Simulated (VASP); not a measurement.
# LuHg (P4mm) in VASP: notebook

Runs on LuHg. Level: LDA. Tasks: single point.

Program: VASP 6.6.1. These are calculated values, not measurements. Logs are shortened: lines on timing, memory, paths and dates and some standing lists are left out, and cuts for length are marked.

## Step 1: The structure

The structure is tetragonal, space group P4mm (No. 99). Conventional cell: a = 3.607 Å, b = 3.607 Å, c = 3.607 Å, α = 90.00°, β = 90.00°, γ = 90.00°. Around Lu (site symmetry 4mm) lie 8 Hg at 3.07 to 3.18 Å. Hg (site symmetry 4mm) has 8 Lu at 3.07 to 3.18 Å as nearest neighbours.

## Step 2: Single point, LDA

INCAR

```
SYSTEM = LuHg
PREC     = Accurate       ! precision mode
ENCUT    = 520            ! plane-wave cutoff, eV
EDIFF    = 1E-6           ! SCF threshold, eV
ISMEAR   = -1             ! smearing method
SIGMA    = 0.05           ! smearing width, eV
LREAL    = .False.        ! projectors in reciprocal space
LASPH    = .True.         ! aspherical terms in the spheres
NELM     = 80             ! most SCF steps
ALGO     = Normal         ! electronic algorithm
ISIF     = 2              ! what is computed and relaxed
LWAVE    = .False.        ! write WAVECAR
LCHARG   = .True.         ! write CHGCAR
GGA      = CA             ! functional
LELF     = .True.         ! ELF
LVHAR    = .True.       
NBANDS   = 26             ! bands
```

KPOINTS

```
Automatic mesh
0
Gamma
  9 9 9
  0 0 0
```

POSCAR

```
LuHg
1.0
    3.6070000000      0.0000000000      0.0000000000
    0.0000000000      3.6070000000      0.0000000000
    0.0000000000      0.0000000000      3.6070000000
Lu Hg
1 1
Direct
    0.5000000000      0.5000000000      0.5000000000
   -0.0277238703      0.0000000000      0.0000000000
```

Potentials or basis: VASP PAW PBE potentials, release 64 (Lu, Hg).

The run is started by

```sh
cat potpaw_PBE.64/Lu/POTCAR potpaw_PBE.64/Hg/POTCAR > POTCAR
mpirun -np 1 vasp_std > vasp.out
```

OUTCAR:

```text
SYSTEM = LuHg
   PREC = Accurate
   ENCUT = 520
   EDIFF = 1E-6
   ISMEAR = -1
   LREAL = .False.
   LASPH = .True.
   NELM = 80
   ISIF = 2
   GGA = CA

 ion  position               nearest neighbor table
   1  0.500  0.500  0.500-   2 3.07   2 3.07   2 3.07   2 3.07   2 3.18   2 3.18   2 3.18   2 3.18

   2  0.972  0.000  0.000-   1 3.07   1 3.07   1 3.07   1 3.07   1 3.18   1 3.18   1 3.18   1 3.18

  LATTYP: Found a simple cubic cell.
 ALAT       =     3.6070000000

  Lattice vectors:

 A1 = (   3.6070000000,   0.0000000000,   0.0000000000)
 A2 = (   0.0000000000,   3.6070000000,   0.0000000000)
 A3 = (   0.0000000000,   0.0000000000,   3.6070000000)

Analysis of symmetry for initial positions (statically):
=====================================================================
 Subroutine PRICEL returns:
 Original cell was already a primitive cell.

 Routine SETGRP: Setting up the symmetry group for a
 simple cubic supercell.

 Subroutine GETGRP returns: Found  8 space group operations
 (whereof  8 operations were pure point group operations)
 out of a pool of 48 trial point group operations.

The static configuration has the point symmetry C_4v.

Analysis of symmetry for dynamics (positions and initial velocities):
=====================================================================
 Subroutine PRICEL returns:
 Original cell was already a primitive cell.

 Routine SETGRP: Setting up the symmetry group for a
 simple cubic supercell.

 Subroutine GETGRP returns: Found  8 space group operations
 (whereof  8 operations were pure point group operations)
 out of a pool of 48 trial point group operations.

The dynamic configuration has the point symmetry C_4v.

 Subroutine INISYM returns: Found  8 space group operations
 (whereof  8 operations are pure point group operations),
 and found     1 'primitive' translations

----------------------------------------------------------------------------------------

                                     Primitive cell

  volume of cell :      46.9287

  direct lattice vectors                    reciprocal lattice vectors
     3.607000000  0.000000000  0.000000000     0.277238703  0.000000000  0.000000000
     0.000000000  3.607000000  0.000000000     0.000000000  0.277238703  0.000000000
[... 80 lines left out ...]
   LNONCOLLINEAR =      F non collinear calculations
   LSORBIT =      F    spin-orbit coupling
   LASPH  =      T    aspherical Exc in radial PAW
   ENCUT  =  520.0 eV  38.22 Ry    6.18 a.u.   6.71  6.71  6.71*2*pi/ulx,y,z
   NELM   =     80;   NELMIN=  2; NELMDL= -5     # of ELM steps
   EDIFF  = 0.1E-05   stopping-criterion for ELM
   LREAL  =      F    real-space projection
   EDIFFG = 0.1E-04   stopping-criterion for IOM
   NSW    =      0    number of steps for IOM
   IBRION =     -1    ionic relax: 0-MD 1-quasi-New 2-CG
   NFREE  =      0    steps in history (QN), initial steepest desc. (CG)
   ISIF   =      2    stress and relaxation
   ISYM   =      2    0-nonsym 1-usesym 2-fastsym
   POTIM  = 0.5000    time-step for ionic-motion
   TEBEG  =    0.0;   TEEND  =   0.0 temperature during run
   PSTRESS=    0.0 pullay stress
   NELECT =      37.0000    total number of electrons
   NUPDOWN=      -1.0000    fix difference up-down
   EMIN   =  10.00;   EMAX   =-10.00  energy-range for DOS
   EFERMI =   0.00;   METHOD = LEGACY
   ISMEAR =    -1;   SIGMA  =   0.05  broadening in eV -4-tet -1-fermi 0-gaus
   EFERMI_NEDOS =   21; number of points for ismear=-14 and -15
   IALGO  =     38    algorithm
   IMIX   =      4    mixing-type and parameters
     AMIX     =   0.40;   BMIX     =  1.00
     AMIX_MAG =   1.60;   BMIX_MAG =  1.00
  volume/ion in A,a.u.               =      23.46       158.35
  Fermi-wavevector in a.u.,A,eV,Ry     =   1.512386  2.857995 31.120754  2.287311
  Thomas-Fermi vector in A             =   2.622317
   LORBIT       =      0    0 simple, 1 ext, 2 COOP (PROOUT), +10 PAW based schemes
   GGA     = CA    functional components
   LHFCALC =     F    Hartree Fock is set to
   AEXX    =    0.0000 exact exchange contribution
   IVDW    =     0    specifies the selected vdW correction
   LEPSILON=     F    determine dielectric tensor
   LRPA    =     F    only Hartree local field effects (RPA)
 non-spin polarized calculation
  energy-cutoff  :      520.00
  volume of cell :       46.93
 maximum number of plane-waves:      1281
 NGX is ok and might be reduce to    28
   NGX = 13   NGY = 13   NGZ = 13

 number of electron      37.0000010 magnetization

 Free energy of the ion-electron system (eV)
  ---------------------------------------------------
  ext. energy  EPLUGINS =         0.00000000
  ---------------------------------------------------
  free energy    TOTEN  =        -7.29162791 eV

  energy without entropy =       -7.27958269  energy(sigma->0) =       -7.28560530

 E-fermi :   3.3174     XC(G=0): -11.6946

 val. band max:        3.2958574939   @ k =   0.2222   0.2222   0.2222
 cond. band min:       3.4042582126   @ k =   0.0000   0.3333   0.2222
 fundamental gap:      0.1084007187
 Fermi energy:         3.3173564323

 k-point     1 :       0.0000    0.0000    0.0000
  band No.  band energies     occupation
      1     -53.2475      2.00000
      2     -24.0259      2.00000
      3     -24.0259      2.00000
      4     -24.0243      2.00000
      5      -5.4839      2.00000
      6      -4.6777      2.00000
[... 685 lines left out ...]
     25      12.6790      0.00000
     26      12.7548      0.00000

 [... further k-points ...]

------------------------ aborting loop because EDIFF is reached ----------------------------------------

  FORCE on cell =-STRESS in cart. coord.  units (eV):
  Direction    XX          YY          ZZ          XY          YZ          ZX
  --------------------------------------------------------------------------------------
  -------------------------------------------------------------------------------------
  Total       -1.0300932     -1.0020632     -1.0020632      0.0000000      0.0000000      0.0000000
  in kB      -35.1680814    -34.2111191    -34.2111191      0.0000000      0.0000000      0.0000000
  external PRESSURE =     -34.5301066 kB  Pullay stress =       0.0000000 kB

 VOLUME and BASIS-vectors are now :
 -----------------------------------------------------------------------------
  energy-cutoff  :      520.00
  volume of cell :       46.93
      direct lattice vectors                 reciprocal lattice vectors
     3.607000000  0.000000000  0.000000000     0.277238703  0.000000000  0.000000000
     0.000000000  3.607000000  0.000000000     0.000000000  0.277238703  0.000000000
     0.000000000  0.000000000  3.607000000     0.000000000  0.000000000  0.277238703

 POSITION                                       TOTAL-FORCE (eV/Angst)
 -----------------------------------------------------------------------------------
      1.80350      1.80350      1.80350        -0.214674      0.000000     -0.000000
      3.50700      0.00000      0.00000         0.214674      0.000000      0.000000
 -----------------------------------------------------------------------------------
    total drift:                               -0.000492      0.000000      0.000000

  FREE ENERGIE OF THE ION-ELECTRON SYSTEM (eV)
  ---------------------------------------------------
  free  energy   TOTEN  =        -7.2916279058 eV

  energy  without entropy=       -7.2795826942  energy(sigma->0) =       -7.28560530
```

It took 29 s on 1 thread of Intel Xeon 6975P-C (Granite Rapids), shared host; peak memory 0.22 GiB.

Results:

```
Free energy            : -7.2916 eV
Pressure               : -3.5 GPa
Largest force          : 0.215 eV/Å
Band gap on the k mesh : none (metal or under the smearing width)
```

Forces on the atoms (eV/Å):
```
Lu  -0.215  0.000  0.000
Hg   0.215  0.000  0.000
```

Stress tensor (GPa, compression positive):
```
-3.52  0.00  0.00
 0.00 -3.42  0.00
 0.00  0.00 -3.42
```

Caveat: the PAW data sets were made with another functional, which shifts forces and pressure a little. Spin-orbit coupling is left out, which matters for the levels of Hg, Lu.

## Step 3: Single point, LDA

INCAR

```
ALGO     = Normal         # electronic algorithm
EDIFF    = 1E-6           # SCF threshold, eV
ENCUT    = 520            # plane-wave cutoff, eV
GGA      = CA             # functional
ISIF     = 2              # what is computed and relaxed
ISMEAR   = -1             # smearing method
LASPH    = True           # aspherical terms in the spheres
LCHARG   = False          # write CHGCAR
LREAL    = False          # projectors in reciprocal space
LWAVE    = False          # write WAVECAR
NBANDS   = 26             # bands
NELM     = 60             # most SCF steps
PREC     = Accurate       # precision mode
SIGMA    = 0.05           # smearing width, eV
```

KPOINTS

```
k-points
0
Gamma
  9 9 9
```

Changes to POSCAR since step 2:

```diff
@@ -9,2 +9,2 @@
     0.5000000000      0.5000000000      0.5000000000
-   -0.0277238703      0.0000000000      0.0000000000
+    0.0277238703      0.0000000000      0.0000000000
```

Potentials or basis: VASP PAW PBE potentials, release 64 (Lu, Hg).

The run is started by

```sh
cat potpaw_PBE.64/Lu/POTCAR potpaw_PBE.64/Hg/POTCAR > POTCAR
mpirun -np 1 vasp_std > vasp.out
```

Run time: 29 s. Hardware: 1 thread of Intel Xeon 6975P-C (Granite Rapids), shared host; peak memory 0.22 GiB.

Results (log left out):

```yaml
Free_energy: -7.2916 eV
Pressure: -3.5 GPa
Largest_force: 0.215 eV/Å
Band_gap_on_the_k_mesh: none (metal or under the smearing width)
```

Forces on the atoms (eV/Å):
```
Lu   0.215  0.000  0.000
Hg  -0.215  0.000  0.000
```

Stress tensor (GPa, compression positive):
```
-3.51  0.00  0.00
 0.00 -3.42  0.00
 0.00  0.00 -3.42
```

Levels at points of the mesh, in eV from the Fermi level:
```tsv
k point	band 15	band 16	band 17	band 18	band 19	band 20	band 21	band 22
(0.00, 0.00, 0.00)	-5.59	-5.59	-5.57	0.38	0.43	4.29	4.29	4.35
```

Caveat: the PAW data sets were made with another functional, which shifts forces and pressure a little. Spin-orbit coupling is left out, which matters for the levels of Hg, Lu.

## Step 4: Single point, LDA

INCAR

```
SYSTEM = LuHg
PREC     = Accurate       ! precision mode
ENCUT    = 520            ! plane-wave cutoff, eV
EDIFF    = 1E-6           ! SCF threshold, eV
ISMEAR   = -1             ! smearing method
SIGMA    = 0.05           ! smearing width, eV
LREAL    = .False.        ! projectors in reciprocal space
LASPH    = .True.         ! aspherical terms in the spheres
NELM     = 80             ! most SCF steps
ALGO     = Normal         ! electronic algorithm
ISIF     = 2              ! what is computed and relaxed
LWAVE    = .False.        ! write WAVECAR
LCHARG   = .True.         ! write CHGCAR
GGA      = CA             ! functional
LELF     = .True.         ! ELF
LVHAR    = .True.       
NBANDS   = 26             ! bands
```

KPOINTS

```
regular mesh
0
Gamma
  9 9 9
  0 0 0
```

Changes to POSCAR since step 3:

```diff
@@ -9,2 +9,2 @@
     0.5000000000      0.5000000000      0.5000000000
-    0.0277238703      0.0000000000      0.0000000000
+    0.0554477405      0.0000000000      0.0000000000
```

The run is started by

```sh
cat potpaw_PBE.64/Lu/POTCAR potpaw_PBE.64/Hg/POTCAR > POTCAR
mpirun -np 1 vasp_std > vasp.out
```

Wall time 28 s (1 thread of Intel Xeon 6975P-C (Granite Rapids), shared host); peak memory 0.22 GiB.

Results (log left out):

* Free energy: -7.2589 eV
* Pressure: -2.8 GPa
* Largest force: 0.442 eV/Å
* Band gap on the k mesh: none (metal or under the smearing width)

Forces on the atoms (eV/Å):
```
Lu   0.442  0.000  0.000
Hg  -0.442  0.000  0.000
```

Stress tensor (GPa, compression positive):
```
-3.12  0.00  0.00
 0.00 -2.70  0.00
 0.00  0.00 -2.70
```

Levels at points of the mesh, in eV from the Fermi level:
```
           k point  band 14  band 15  band 16  band 17  band 18  band 19  band 20  band 21  band 22  band 23
(0.00, 0.00, 0.00)    -5.57    -5.57    -5.57    -5.55     0.27     0.45     4.19     4.19     4.37     4.70
```

Caveat: the PAW data sets were made with another functional, which shifts forces and pressure a little. The run has no spin-orbit coupling, so splittings on Hg, Lu are missing.
